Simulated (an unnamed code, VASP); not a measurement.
# InSe in two plane-wave programs, part 2 of 2

Wanted: the spread between two codes on one cell, functional and k mesh.  Other levels of theory on this material are compared in a session of their own.

VASP 6.6.1 and the unnamed code.

So far. Step 2 (VASP: band structure, PBEsol): The run ends at a pressure of -0.54 GPa, with forces up to 0.079 eV/Å.

## (3) the unnamed code: band structure, PBEsol

Level of this step: the unnamed code beside VASP: Kohn-Sham DFT, plane waves, PBEsol (unnamed code).

The unnamed code runs on its default PAW (the set named soft_2) files.

The same cell, functional, mesh and smearing now go to the unnamed code, which takes its cutoff from its data sets.

input.yaml reads:

```yaml
crystal:
  lattice:
    - [4.0473293151, 0.0, 0.0]
    - [-2.0236646576, 3.5050900044, 0.0]
    - [0.0, 0.0, 18.05206491]
  atoms:
    - { symbol: In, position: [0.0, 0.0, 0.57739368] }
    - { symbol: In, position: [0.0, 0.0, 0.42260632] }
    - { symbol: In, position: [0.33333333, 0.66666667, 0.92260951] }
    - { symbol: In, position: [0.33333333, 0.66666667, 0.07739049] }
    - { symbol: Se, position: [0.66666667, 0.33333333, 0.85300007] }
    - { symbol: Se, position: [0.66666667, 0.33333333, 0.14699993] }
    - { symbol: Se, position: [0.33333333, 0.66666667, 0.64701572] }
    - { symbol: Se, position: [0.33333333, 0.66666667, 0.35298428] }
hamiltonian:
  xc: pbesol
  pseudopotentials: { kind: paw }
kpoints:
  mp_grid: { grid: [4, 4, 1] }
  band_path:
    path:
      - [0.0, 0.0, 0.0]
      - [0.13636, 0.0, 0.0]
      - [0.31818, 0.0, 0.0]
      - [0.5, 0.0, 0.0]
      - [0.4697, 0.06061, 0.0]
      - [0.40909, 0.18182, 0.0]
      - [0.34848, 0.30303, 0.0]
      - [0.30303, 0.30303, 0.0]
      - [0.18182, 0.18182, 0.0]
      - [0.06061, 0.06061, 0.0]
      - [0.0, 0.0, 0.0]
      - [0.0, 0.0, 0.18182]
      - [0.0, 0.0, 0.36364]
      - [0.0, 0.0, 0.5]
      - [0.13636, 0.0, 0.5]
      - [0.31818, 0.0, 0.5]
      - [0.5, 0.0, 0.5]
      - [0.4697, 0.06061, 0.5]
      - [0.40909, 0.18182, 0.5]
      - [0.34848, 0.30303, 0.5]
      - [0.30303, 0.30303, 0.5]
      - [0.18182, 0.18182, 0.5]
      - [0.06061, 0.06061, 0.5]
      - [0.5, 0.0, 0.5]
      - [0.5, 0.0, 0.31818]
      - [0.5, 0.0, 0.13636]
      - [0.5, 0.0, 0.0]
      - [0.33333, 0.33333, 0.13636]
      - [0.33333, 0.33333, 0.31818]
      - [0.33333, 0.33333, 0.5]
    npoints: 1
scf:
  occupations: { method: gaussian, width: 0.02 }
  n_extra_bands: 10
output:
  forces: true
  stress: true
  eigenvalues: true
```

Started as:

```
$ dft run input.yaml --threads 4 --pin off --max-ram 9216MiB --backend cpu --events-out ev --progress --plain --runs-dir out
```

Numbers of over 12 decimals in the logs are rounded to 6 here.

The log of the run:

```text
scf.n_extra_bands = 10 over 58 filled bands (N_el = 116.0): the run solves 68 bands
Engine: dft, aarch64-unknown-linux-gnu
Pseudopotentials: kind: paw
Pseudopotential: In, paw, valence charge 13, recommended cutoff 420 eV (normal), In.paw
Pseudopotential: Se, paw, valence charge 16, recommended cutoff 420 eV (normal), Se.paw
Functional definition: PBEsol
  exchange = pbesol_x
  correlation = pbesol_c
Crystal: 8 atoms, lattice volume = 256.091 Å³
Basis set: ecut = 420 eV, 4981 PW (Γ), exchange–correlation on 60×60×250 points (8 copies of the dense FFT grid, shifted against one another)
Bands: 68, of which v1, the nominal top of the filled ones, is band 58 counted from 1 (57 counted from 0)
Symmetry: 12 space group operations
Space group: P-6m2 (ITA 187), of the structure as read, at distance tolerance 6.4e-5 Å
k-points: 4 of 16 (time reversal used)
Non-local potential: In, projectors of the file, l = 0: 2, l = 1: 2, l = 2: 2, l = 3: 2
Non-local potential: Se, projectors of the file, l = 0: 2, l = 1: 2, l = 2: 3, l = 3: 1
PAW form: soft (Blöchl's): semilocal exchange-correlation on the pseudo side does not see the compensation charge
PAW frozen core: In, regenerated for the run's functional, and the local potential with it (the file was generated under x = pbe(κ = 0.804, μ = 0.219515), c = pbe(β = 0.066725))
PAW frozen core: Se, regenerated for the run's functional, and the local potential with it (the file was generated under x = pbe(κ = 0.804, μ = 0.219515), c = pbe(β = 0.066725))
PAW one-centre angular grid: In, 590 points (default); XC on 64 Gauss nodes
PAW one-centre angular grid: Se, 590 points (default); XC on 64 Gauss nodes
Initial density: superposition of atomic densities (neutral atoms: chi_scale 0, normalization atom), corrected by the library's trained network
Initial wavefunctions: pseudopotential atomic-orbital guess
Functional: x = pbesol(κ = 0.804, μ = 0.123457), c = pbesol(β = 0.046)
SCF iter   1: F=—  HF=-43802.115272 eV  |F-HF|=—  |Δ(HF+E_count)|=         —  Δρ=3.51e-3  dr2=5.34e-2  ethr=1.77e-3  ⟨swp⟩=6.5  Hψ=1081  notcnv=0
preconditioner: auto → Resta (q_TF=auto, 2.391 Å⁻¹)  ε∞=3.3  [insulator: Δε(μ)=0.630 eV  Ē_g=13.363 eV  σ=0.020 eV  W_gap=1.00  n_scr=66 (ndim 8)  ℏωp=20.2 eV  f_vac=0.164  D(μ)=0.00/eV (n_scr^D=0)  ε∞_Penn≈3.3]
SCF iter   2: F=—  HF=-43802.101622 eV  |F-HF|=—  |Δ(HF+E_count)|=   1.36e-2  Δρ=1.19e-3  dr2=3.66e-3  ethr=4.60e-5  ⟨swp⟩=3.2  Hψ=465  notcnv=0  defer=22
SCF iter   3: F=—  HF=-43802.101214 eV  |F-HF|=—  |Δ(HF+E_count)|=   4.09e-4  Δρ=4.55e-4  dr2=7.05e-4  ethr=3.15e-6  ⟨swp⟩=2.0  Hψ=402  notcnv=0  defer=22
SCF iter   4: F=—  HF=-43802.101323 eV  |F-HF|=—  |Δ(HF+E_count)|=   1.10e-4  Δρ=1.50e-4  dr2=7.98e-5  ethr=6.08e-7  ⟨swp⟩=2.0  Hψ=306  notcnv=0  defer=22
SCF iter   5: F=—  HF=-43802.101349 eV  |F-HF|=—  |Δ(HF+E_count)|=   2.56e-5  Δρ=3.57e-5  dr2=4.01e-6  ethr=6.88e-8  ⟨swp⟩=2.0  Hψ=306  notcnv=0  defer=22
SCF iter   6: F=—  HF=-43802.101353 eV  |F-HF|=—  |Δ(HF+E_count)|=   4.40e-6  Δρ=7.66e-6  dr2=1.93e-7  ethr=3.46e-9  ⟨swp⟩=2.0  Hψ=392  notcnv=0  defer=22
SCF iter   7: F=-43802.101354 eV  HF=-43802.101354 eV  |F-HF|=1.28e-8  |Δ(HF+E_count)|=   2.36e-7  Δρ=2.50e-6  dr2=3.15e-8  ethr=8.62e-11  ⟨swp⟩=9.0  Hψ=1158  notcnv=0
SCF 1 converged in 7 iterations: F = -43802.101354 eV  dr2 = 3.15e-8
  greatest PAW one-centre occupation: 1.000 electrons in one spin orbital (limit 2), on the Se atom at site 6 (counted from 0), in its partial waves of l = 2
NSCF: frozen V_eff on 30 k-points
SCF converged after 7 iterations
Free energy (F): -43802.101354 eV
Harris-Foulkes:  -43802.101354 eV  (|F-HF|=1.28e-8)
Internal energy: -43802.101354 eV  (E = F + TS)
E sigma→0 (E₀):  -43802.101354 eV
Fermi energy:    6.136340 eV
--- Per-component energies (eV) ---
  E_band       = -1960.063894
  E_kinetic    = 1445.236545
  E_local      = -16982.541331  (includes V_loc(G=0)·N_el)
  E_nonlocal   = -897.007962
  E_hartree    = 7802.014770
  E_xc         = -1264.729082
  E_vxc        = -788.532474  (∫ρ·V_xc dr)
  E_paw        = -23808.372103  (= ΣΔE_a)
  E_vpaw       = -341.248101  (= ΣTr[D̂ρ^β])
  E_aug_tail   = -0.002316  (compensation charges beyond the density's cutoff)
  E_ewald      = -10101.677288
  E_core_change = 4.977412  (= ΣΔE_core)
  E_smearing   = -0.000000  (= −TS)
  E_closure    = 0.000000  (closes the sum)
  Σ components = -43802.101354   (vs F -43802.101354, Δ=0.00e0)
--- Forces (eV/Å), atoms counted from 1 ---
  atom   1  In    -0.00000000     0.00000000    -0.06079606
  atom   2  In    -0.00000000     0.00000000     0.06079606
  atom   3  In    -0.00000000     0.00000000     0.06150061
  atom   4  In    -0.00000000     0.00000000    -0.06150061
  atom   5  Se     0.00000000    -0.00000000    -0.01377486
  atom   6  Se     0.00000000    -0.00000000     0.01377486
  atom   7  Se     0.00000000    -0.00000000     0.01424379
  atom   8  Se     0.00000000    -0.00000000    -0.01424379
  max |Σ_I F_I| component: 4.63e-17 eV/Å
--- Stress (GPa, compression-positive) ---
       -0.602487      -0.000000       0.000000
        0.000000      -0.602487       0.000000
        0.000000       0.000000      -0.539030
  P = ⅓ Tr σ = -0.5813 GPa (-5.813 kbar)
--- Band table (eV) ---
  k-point 0: bands = [... 54 lower, 4.8502, 4.8816, 4.8816, 5.8184, 6.4543, 7.2604, 7.9539, 7.9978, ... 6 higher]
  k-point 1: bands = [... 54 lower, 4.2970, 4.3777, 5.1351, 5.4478, 7.9234, 8.0214, 8.1044, 8.3185, ... 6 higher]
  k-point 2: bands = [... 54 lower, 3.8776, 3.9565, 4.3526, 4.4799, 7.4575, 7.4777, 7.6936, 7.7032, ... 6 higher]
  k-point 3: bands = [... 54 lower, 3.7176, 4.1116, 4.6407, 4.7473, 8.1597, 8.2736, 8.3328, 8.4630, ... 6 higher]
```

Elapsed: 7.1 s, on 4 threads of Arm Neoverse V2, shared host; peak memory 0.89 GiB.

## (4) Side by side

Known differences besides the potentials themselves: the data sets hold 116 valence electrons in the unnamed code (default PAW (the set named soft_2) files) and 76 in VASP; the cutoff is 420 eV in the unnamed code and 400 eV in VASP; the unnamed code makes its cores anew for this functional, VASP keeps those of its PBE data sets; VASP leaves aspherical gradient terms in its spheres out (LASPH is not set), the unnamed code keeps them. Total energies have different zeros and are not compared.

Both answers:

```csv
quantity,unnamed code,VASP,difference
pressure (GPa),-0.58,-0.54,-0.04
gap over the path points (eV),0.636,0.622,+0.014
```

Forces (eV/Å; atoms numbered as in POSCAR):

```csv
atom,"unnamed code x, y, z","VASP x, y, z"
In1,"0.000, 0.000, -0.061","0.000, 0.000, -0.078"
In2,"0.000, 0.000, 0.061","0.000, 0.000, 0.078"
In3,"0.000, 0.000, 0.062","0.000, 0.000, 0.079"
In4,"0.000, 0.000, -0.062","0.000, 0.000, -0.079"
Se5,"0.000, 0.000, -0.014","0.000, 0.000, -0.035"
Se6,"0.000, 0.000, 0.014","0.000, 0.000, 0.035"
Se7,"0.000, 0.000, 0.014","0.000, 0.000, 0.035"
Se8,"0.000, 0.000, -0.014","0.000, 0.000, -0.035"
```

Levels at points of the path, from each program's valence-band top (eV; 4 filled, then empty):

```csv
k (reciprocal lattice),unnamed code,VASP
0.000 0.000 0.000,-0.97 -0.94 -0.94 0.00 0.64 1.44 2.14,-0.97 -0.94 -0.94 0.00 0.62 1.43 2.12
0.136 0.000 0.000,-1.19 -1.12 -0.72 -0.07 1.57 2.03 2.85,-1.19 -1.13 -0.72 -0.07 1.56 2.02 2.84
0.318 0.000 0.000,-1.71 -1.62 -0.82 -0.67 1.82 2.01 2.20,-1.72 -1.63 -0.82 -0.67 1.81 2.00 2.19
0.500 0.000 0.000,-1.94 -1.86 -1.47 -1.34 1.64 1.66 1.88,-1.94 -1.87 -1.47 -1.34 1.63 1.65 1.86
0.470 0.061 0.000,-1.95 -1.82 -1.45 -1.34 1.76 1.78 1.96,-1.96 -1.82 -1.45 -1.34 1.75 1.77 1.95
0.409 0.182 0.000,-1.95 -1.73 -1.42 -1.41 2.16 2.21 2.32,-1.95 -1.73 -1.42 -1.41 2.15 2.20 2.32
0.348 0.303 0.000,-1.80 -1.74 -1.55 -1.51 2.06 2.11 2.60,-1.81 -1.74 -1.55 -1.51 2.06 2.11 2.60
0.303 0.303 0.000,-1.86 -1.72 -1.53 -1.43 2.09 2.17 2.59,-1.86 -1.72 -1.53 -1.42 2.08 2.16 2.59
0.182 0.182 0.000,-2.08 -1.80 -0.71 -0.60 2.50 2.62 2.65,-2.09 -1.81 -0.71 -0.60 2.49 2.62 2.64
0.061 0.061 0.000,-1.11 -1.07 -0.75 -0.04 1.31 1.87 2.70,-1.12 -1.07 -0.76 -0.04 1.30 1.85 2.69
```

The forces differ by 11 meV/Å r.m.s., which is 31.5 % of the r.m.s. force of 0.03 eV/Å (both taken over all components). Among the levels compared at these points, filled levels agree within 9 meV and empty ones within 17 meV. The unnamed code's pressure holds a Pulay correction of 0.03 GPa; VASP's holds none.

## (5) Outcome

```yaml
difference_in_gap_over_the_path_points_band_structure_pbesol: 0.014 eV
r_m_s_force_difference_band_structure_pbesol: 11 meV/Å
```

The r.m.s. force difference is 11 meV/Å (band structure, PBEsol), within the 12 meV/Å picked in this series as the mark of a large difference. 11 further runs of this series are not shown here. How closely two codes agree says nothing of how well the functional describes the real material.

[Lines on the potential files, build, host, timing and source positions are cut from VASP's logs without a mark.]

[Logs are printed without paths, hosts, clocks, repeated set-up lines and the standing remarks that a program may print on its own settings, such as how far it seeks lower states.]

[Hosts, paths, dates, database ids (printed as entryN), source tags and the programs' standing remarks are cut or masked in the printed files.]
